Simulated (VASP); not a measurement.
# Li2S (Fm-3m) in VASP: single point with r2SCAN

Aim: the single point of Li2S with r2SCAN.

All numbers are computed with VASP 6.6.1; they aren't measurements. Logs are shortened: lines on timing, memory, paths and dates and some standing lists are left out, and cuts for length are marked.

## (1) The crystal as given

Symmetry: Fm-3m, No. 225, cubic system. Conventional cell: a = 5.691 Å, b = 5.691 Å, c = 5.691 Å, α = 90.00°, β = 90.00°, γ = 90.00°. Li (site symmetry -43m) has 4 S at 2.46 Å as nearest neighbours. S (site symmetry m-3m) has 8 Li at 2.46 Å as nearest neighbours.

## (2) Single point, r2SCAN

The input, POSCAR:

```
Li2S
1.0
    0.0000000000      2.8453159236      2.8453159236
    2.8453159236      0.0000000000      2.8453159236
    2.8453159236      2.8453159236      0.0000000000
Li S
2 1
Direct
    0.2500000000      0.2500000000      0.2500000000
    0.7500000000      0.7500000000      0.7500000000
    0.0000000000      0.0000000000      0.0000000000
```

The input, INCAR.step1:

```
SYSTEM = Li2S
PREC = Accurate
ENCUT = 520
ISMEAR = 0
SIGMA = 0.02
LREAL = .False.
LASPH = .True.
NELM = 60
NBANDS = 13
GGA = PE
ALGO = Normal
EDIFF = 1E-4
LWAVE = .True.
LCHARG = .False.
```

The input, INCAR.step2:

```
SYSTEM = Li2S
PREC = Accurate
ENCUT = 520
EDIFF = 1E-7
ISMEAR = 0
SIGMA = 0.02
LREAL = .False.
LASPH = .True.
NELM = 60
ALGO = Normal
ISIF = 2
LWAVE = .False.
LCHARG = .True.
METAGGA = R2SCAN
LMIXTAU = .True.
LELF = .True.
LVHAR = .True.
NBANDS = 13
ISTART = 1
```

The input, KPOINTS:

```
Automatic mesh
0
Gamma
  6 6 6
  0 0 0
```

Potentials or basis: VASP PAW PBE potentials, release 64 (Li_sv, S).

Started as:

```
$ cat potpaw_PBE.64/Li_sv/POTCAR potpaw_PBE.64/S/POTCAR > POTCAR
$ cp INCAR.step1 INCAR
$ mpirun -np 1 vasp_std > vasp.out
$ cp INCAR.step2 INCAR
$ mpirun -np 1 vasp_std > vasp.out
```

OUTCAR:

```text
SYSTEM = Li2S
   PREC = Accurate
   ENCUT = 520
   EDIFF = 1E-7
   ISMEAR = 0
   LREAL = .False.
   LASPH = .True.
   NELM = 60
   ISIF = 2
   METAGGA = R2SCAN
   ISTART = 1

 ion  position               nearest neighbor table
   1  0.250  0.250  0.250-   3 2.46   3 2.46   3 2.46   3 2.46
   2  0.750  0.750  0.750-   3 2.46   3 2.46   3 2.46   3 2.46
   3  0.000  0.000  0.000-   2 2.46   2 2.46   2 2.46   1 2.46   2 2.46   1 2.46   1 2.46   1 2.46

  LATTYP: Found a face centered cubic cell.
 ALAT       =     5.6906318472

  Lattice vectors:

 A1 = (   0.0000000000,   2.8453159236,   2.8453159236)
 A2 = (   2.8453159236,   0.0000000000,   2.8453159236)
 A3 = (   2.8453159236,   2.8453159236,   0.0000000000)

Analysis of symmetry for initial positions (statically):
=====================================================================
 Subroutine PRICEL returns:
 Original cell was already a primitive cell.

 Routine SETGRP: Setting up the symmetry group for a
 face centered cubic supercell.

 Subroutine GETGRP returns: Found 48 space group operations
 (whereof 48 operations were pure point group operations)
 out of a pool of 48 trial point group operations.

The static configuration has the point symmetry O_h .

Analysis of symmetry for dynamics (positions and initial velocities):
=====================================================================
 Subroutine PRICEL returns:
 Original cell was already a primitive cell.

 Routine SETGRP: Setting up the symmetry group for a
 face centered cubic supercell.

 Subroutine GETGRP returns: Found 48 space group operations
 (whereof 48 operations were pure point group operations)
 out of a pool of 48 trial point group operations.

The dynamic configuration has the point symmetry O_h .

 Subroutine INISYM returns: Found 48 space group operations
 (whereof 48 operations are pure point group operations),
 and found     1 'primitive' translations

----------------------------------------------------------------------------------------

                                     Primitive cell

  volume of cell :      46.0703

  direct lattice vectors                    reciprocal lattice vectors
     0.000000000  2.845315924  2.845315924    -0.175727411  0.175727411  0.175727411
     2.845315924  0.000000000  2.845315924     0.175727411 -0.175727411  0.175727411
     2.845315924  2.845315924  0.000000000     0.175727411  0.175727411 -0.175727411

  length of vectors
     4.023884368  4.023884368  4.023884368     0.304368804  0.304368804  0.304368804

  position of ions in fractional coordinates (direct lattice)
     0.250000000  0.250000000  0.250000000
     0.750000000  0.750000000  0.750000000
     0.000000000  0.000000000  0.000000000

  ion indices of the primitive-cell ions
   primitive index   ion index
                 1           1
                 2           2
                 3           3

----------------------------------------------------------------------------------------

 KPOINTS: Automatic mesh

Automatic generation of k-mesh.
 Grid dimensions read from file:
 generate k-points for:    6    6    6

 Generating k-lattice:

  Cartesian coordinates                     Fractional coordinates (reciprocal lattice)
    -0.029287902  0.029287902  0.029287902     0.166666667  0.000000000  0.000000000
     0.029287902 -0.029287902  0.029287902     0.000000000  0.166666667  0.000000000
     0.029287902  0.029287902 -0.029287902     0.000000000  0.000000000  0.166666667

  Length of vectors
     0.050728134  0.050728134  0.050728134

  Shift w.r.t. Gamma in fractional coordinates (k-lattice)
     0.000000000  0.000000000  0.000000000

 Subroutine IBZKPT returns following result:
 ===========================================

 Found     16 irreducible k-points:

 Following reciprocal coordinates:
            Coordinates               Weight
  0.000000  0.000000  0.000000      1.000000
  0.166667  0.000000  0.000000      8.000000
  0.333333  0.000000  0.000000      8.000000
  0.500000  0.000000  0.000000      4.000000
  0.166667  0.166667  0.000000      6.000000
  0.333333  0.166667  0.000000     24.000000
[... 8 lines left out ...]
 -0.333333  0.333333  0.166667     24.000000
 -0.333333  0.500000  0.166667     12.000000
   k-points           NKPTS =     16   k-points in BZ     NKDIM =     16   number of bands    NBANDS=     13
   number of dos      NEDOS =    301   number of ions     NIONS =      3
   total plane-waves  NPLWV =  27000
   dimension x,y,z NGX =    30 NGY =   30 NGZ =   30
   dimension x,y,z NGXF=    60 NGYF=   60 NGZF=   60
   ions per type =               2   1
   NGX,Y,Z   is equivalent  to a cutoff of  12.39, 12.39, 12.39 a.u.
   NGXF,Y,Z  is equivalent  to a cutoff of  24.79, 24.79, 24.79 a.u.
 SYSTEM =  Li2S
   PREC   = accura    normal or accurate (medium, high low for compatibility)
   ISTART =      1    job   : 0-new  1-cont  2-samecut
   ICHARG =      0    charge: 1-file 2-atom 10-const
   ISPIN  =      1    spin polarized calculation?
   LNONCOLLINEAR =      F non collinear calculations
   LSORBIT =      F    spin-orbit coupling
   LASPH  =      T    aspherical Exc in radial PAW
   ENCUT  =  520.0 eV  38.22 Ry    6.18 a.u.   7.48  7.48  7.48*2*pi/ulx,y,z
   NELM   =     60;   NELMIN=  2; NELMDL=  0     # of ELM steps
   EDIFF  = 0.1E-06   stopping-criterion for ELM
   LREAL  =      F    real-space projection
   EDIFFG = 0.1E-05   stopping-criterion for IOM
   NSW    =      0    number of steps for IOM
   IBRION =     -1    ionic relax: 0-MD 1-quasi-New 2-CG
   NFREE  =      0    steps in history (QN), initial steepest desc. (CG)
   ISIF   =      2    stress and relaxation
   ISYM   =      2    0-nonsym 1-usesym 2-fastsym
   POTIM  = 0.5000    time-step for ionic-motion
   TEBEG  =    0.0;   TEEND  =   0.0 temperature during run
   PSTRESS=    0.0 pullay stress
   NELECT =      12.0000    total number of electrons
   NUPDOWN=      -1.0000    fix difference up-down
   EMIN   =  10.00;   EMAX   =-10.00  energy-range for DOS
   EFERMI =   0.00;   METHOD = LEGACY
   ISMEAR =     0;   SIGMA  =   0.02  broadening in eV -4-tet -1-fermi 0-gaus
   EFERMI_NEDOS =   21; number of points for ismear=-14 and -15
   IALGO  =     38    algorithm
   IMIX   =      4    mixing-type and parameters
     AMIX     =   0.40;   BMIX     =  1.00
     AMIX_MAG =   1.60;   BMIX_MAG =  1.00
  volume/ion in A,a.u.               =      15.36       103.63
  Fermi-wavevector in a.u.,A,eV,Ry     =   1.045510  1.975727 14.872401  1.093091
  Thomas-Fermi vector in A             =   2.180308
   LORBIT       =      0    0 simple, 1 ext, 2 COOP (PROOUT), +10 PAW based schemes
   METAGGA = R2SCAN    functional components
   LHFCALC =     F    Hartree Fock is set to
   AEXX    =    0.0000 exact exchange contribution
   IVDW    =     0    specifies the selected vdW correction
   LEPSILON=     F    determine dielectric tensor
   LRPA    =     F    only Hartree local field effects (RPA)
 non-spin polarized calculation
 Gauss-broadening in eV      SIGMA  =   0.02
  energy-cutoff  :      520.00
  volume of cell :       46.07
 maximum number of plane-waves:      1258
 NGX is ok and might be reduce to    30
   NGX = 15   NGY = 15   NGZ = 15

 number of electron      11.9999990 magnetization

 Free energy of the ion-electron system (eV)
  ---------------------------------------------------
  ext. energy  EPLUGINS =         0.00000000
  ---------------------------------------------------
  free energy    TOTEN  =       -17.38149046 eV

  energy without entropy =      -17.38149046  energy(sigma->0) =      -17.38149046

 E-fermi :   1.3872     XC(G=0):  -8.9267

 val. band max:        1.2129437414   @ k =   0.0000   0.0000   0.0000
 cond. band min:       5.0709377253   @ k =   0.5000   0.5000   0.0000
 fundamental gap:      3.8579939839
 Fermi energy:         1.3872349639

 k-point     1 :       0.0000    0.0000    0.0000
  band No.  band energies     occupation
      1     -44.3921      2.00000
      2     -44.3504      2.00000
      3     -10.2731      2.00000
      4       1.2129      2.00000
      5       1.2129      2.00000
      6       1.2129      2.00000
      7       6.2647      0.00000
      8       8.1227      0.00000
      9       8.1227      0.00000
     10       8.1233      0.00000
     11      12.9760      0.00000
     12      12.9760      0.00000
     13      14.6602      0.00000

 k-point     2 :       0.1667    0.0000    0.0000
  band No.  band energies     occupation
      1     -44.3891      2.00000
      2     -44.3530      2.00000
      3     -10.1731      2.00000
      4       0.2781      2.00000
      5       1.0668      2.00000
      6       1.0669      2.00000
      7       6.9151      0.00000
      8       8.5076      0.00000
      9       8.5082      0.00000
     10       8.7640      0.00000
     11      11.8192      0.00000
     12      11.8194      0.00000
     13      14.9209      0.00000

 k-point     3 :       0.3333    0.0000    0.0000
  band No.  band energies     occupation
      1     -44.3809      2.00000
      2     -44.3602      2.00000
      3      -9.9535      2.00000
      4      -1.1001      2.00000
      5       0.8136      2.00000
      6       0.8137      2.00000
      7       7.7741      0.00000
      8       8.6159      0.00000
      9       8.6163      0.00000
     10       9.9167      0.00000
     11      12.4007      0.00000
     12      12.4010      0.00000
     13      15.6630      0.00000
[... 177 lines left out ...]
 k-point    15 :      -0.3333    0.3333    0.1667
  band No.  band energies     occupation
      1     -44.3701      2.00000
      2     -44.3701      2.00000
      3      -9.7279      2.00000
      4      -1.1510      2.00000
      5      -0.3325      2.00000
      6       0.0354      2.00000
      7       7.3673      0.00000
      8       8.8991      0.00000
      9      11.0394      0.00000
     10      11.5467      0.00000
     11      11.8601      0.00000
     12      14.0111      0.00000
     13      15.4452      0.00000

 k-point    16 :      -0.3333    0.5000    0.1667
  band No.  band energies     occupation
      1     -44.3735      2.00000
      2     -44.3665      2.00000
      3      -9.6946      2.00000
      4      -0.7842      2.00000
      5      -0.4765      2.00000
      6      -0.4270      2.00000
      7       6.3797      0.00000
      8       9.9775      0.00000
      9      10.3701      0.00000
     10      12.1909      0.00000
     11      13.7991      0.00000
     12      14.7078      0.00000
     13      14.7849      0.00000

------------------------ aborting loop because EDIFF is reached ----------------------------------------

  FORCE on cell =-STRESS in cart. coord.  units (eV):
  Direction    XX          YY          ZZ          XY          YZ          ZX
  --------------------------------------------------------------------------------------
  -------------------------------------------------------------------------------------
  Total       -0.0293766     -0.0293766     -0.0293766      0.0000000      0.0000000     -0.0000000
  in kB       -1.0216245     -1.0216245     -1.0216245      0.0000000      0.0000000     -0.0000000
  external PRESSURE =      -1.0216245 kB  Pullay stress =       0.0000000 kB

 VOLUME and BASIS-vectors are now :
 -----------------------------------------------------------------------------
  energy-cutoff  :      520.00
  volume of cell :       46.07
      direct lattice vectors                 reciprocal lattice vectors
     0.000000000  2.845315924  2.845315924    -0.175727411  0.175727411  0.175727411
     2.845315924  0.000000000  2.845315924     0.175727411 -0.175727411  0.175727411
     2.845315924  2.845315924  0.000000000     0.175727411  0.175727411 -0.175727411

 POSITION                                       TOTAL-FORCE (eV/Angst)
 -----------------------------------------------------------------------------------
      1.42266      1.42266      1.42266         0.000000      0.000000      0.000000
      4.26797      4.26797      4.26797        -0.000000     -0.000000     -0.000000
      0.00000      0.00000      0.00000        -0.000000      0.000000     -0.000000
 -----------------------------------------------------------------------------------
    total drift:                                0.000000     -0.000000      0.000000

  FREE ENERGIE OF THE ION-ELECTRON SYSTEM (eV)
  ---------------------------------------------------
  free  energy   TOTEN  =       -17.3814904584 eV

  energy  without entropy=      -17.3814904584  energy(sigma->0) =      -17.38149046
```

Wall time 30 s (1 thread of Intel Xeon 6975P-C (Granite Rapids), shared host); peak memory 0.16 GiB.

Results:

| Property | Result |
| --- | --- |
| Free energy | -17.3815 eV |
| Band gap on the k mesh | 3.86 eV, indirect (least direct gap 5.05 eV) |

Caveat: the cutoff is under 1.25 times the usual one of these potentials, so pressure, stress and relaxed cells hold a basis-set (Pulay) error; the PAW data sets were made with another functional, which shifts forces and pressure a little.
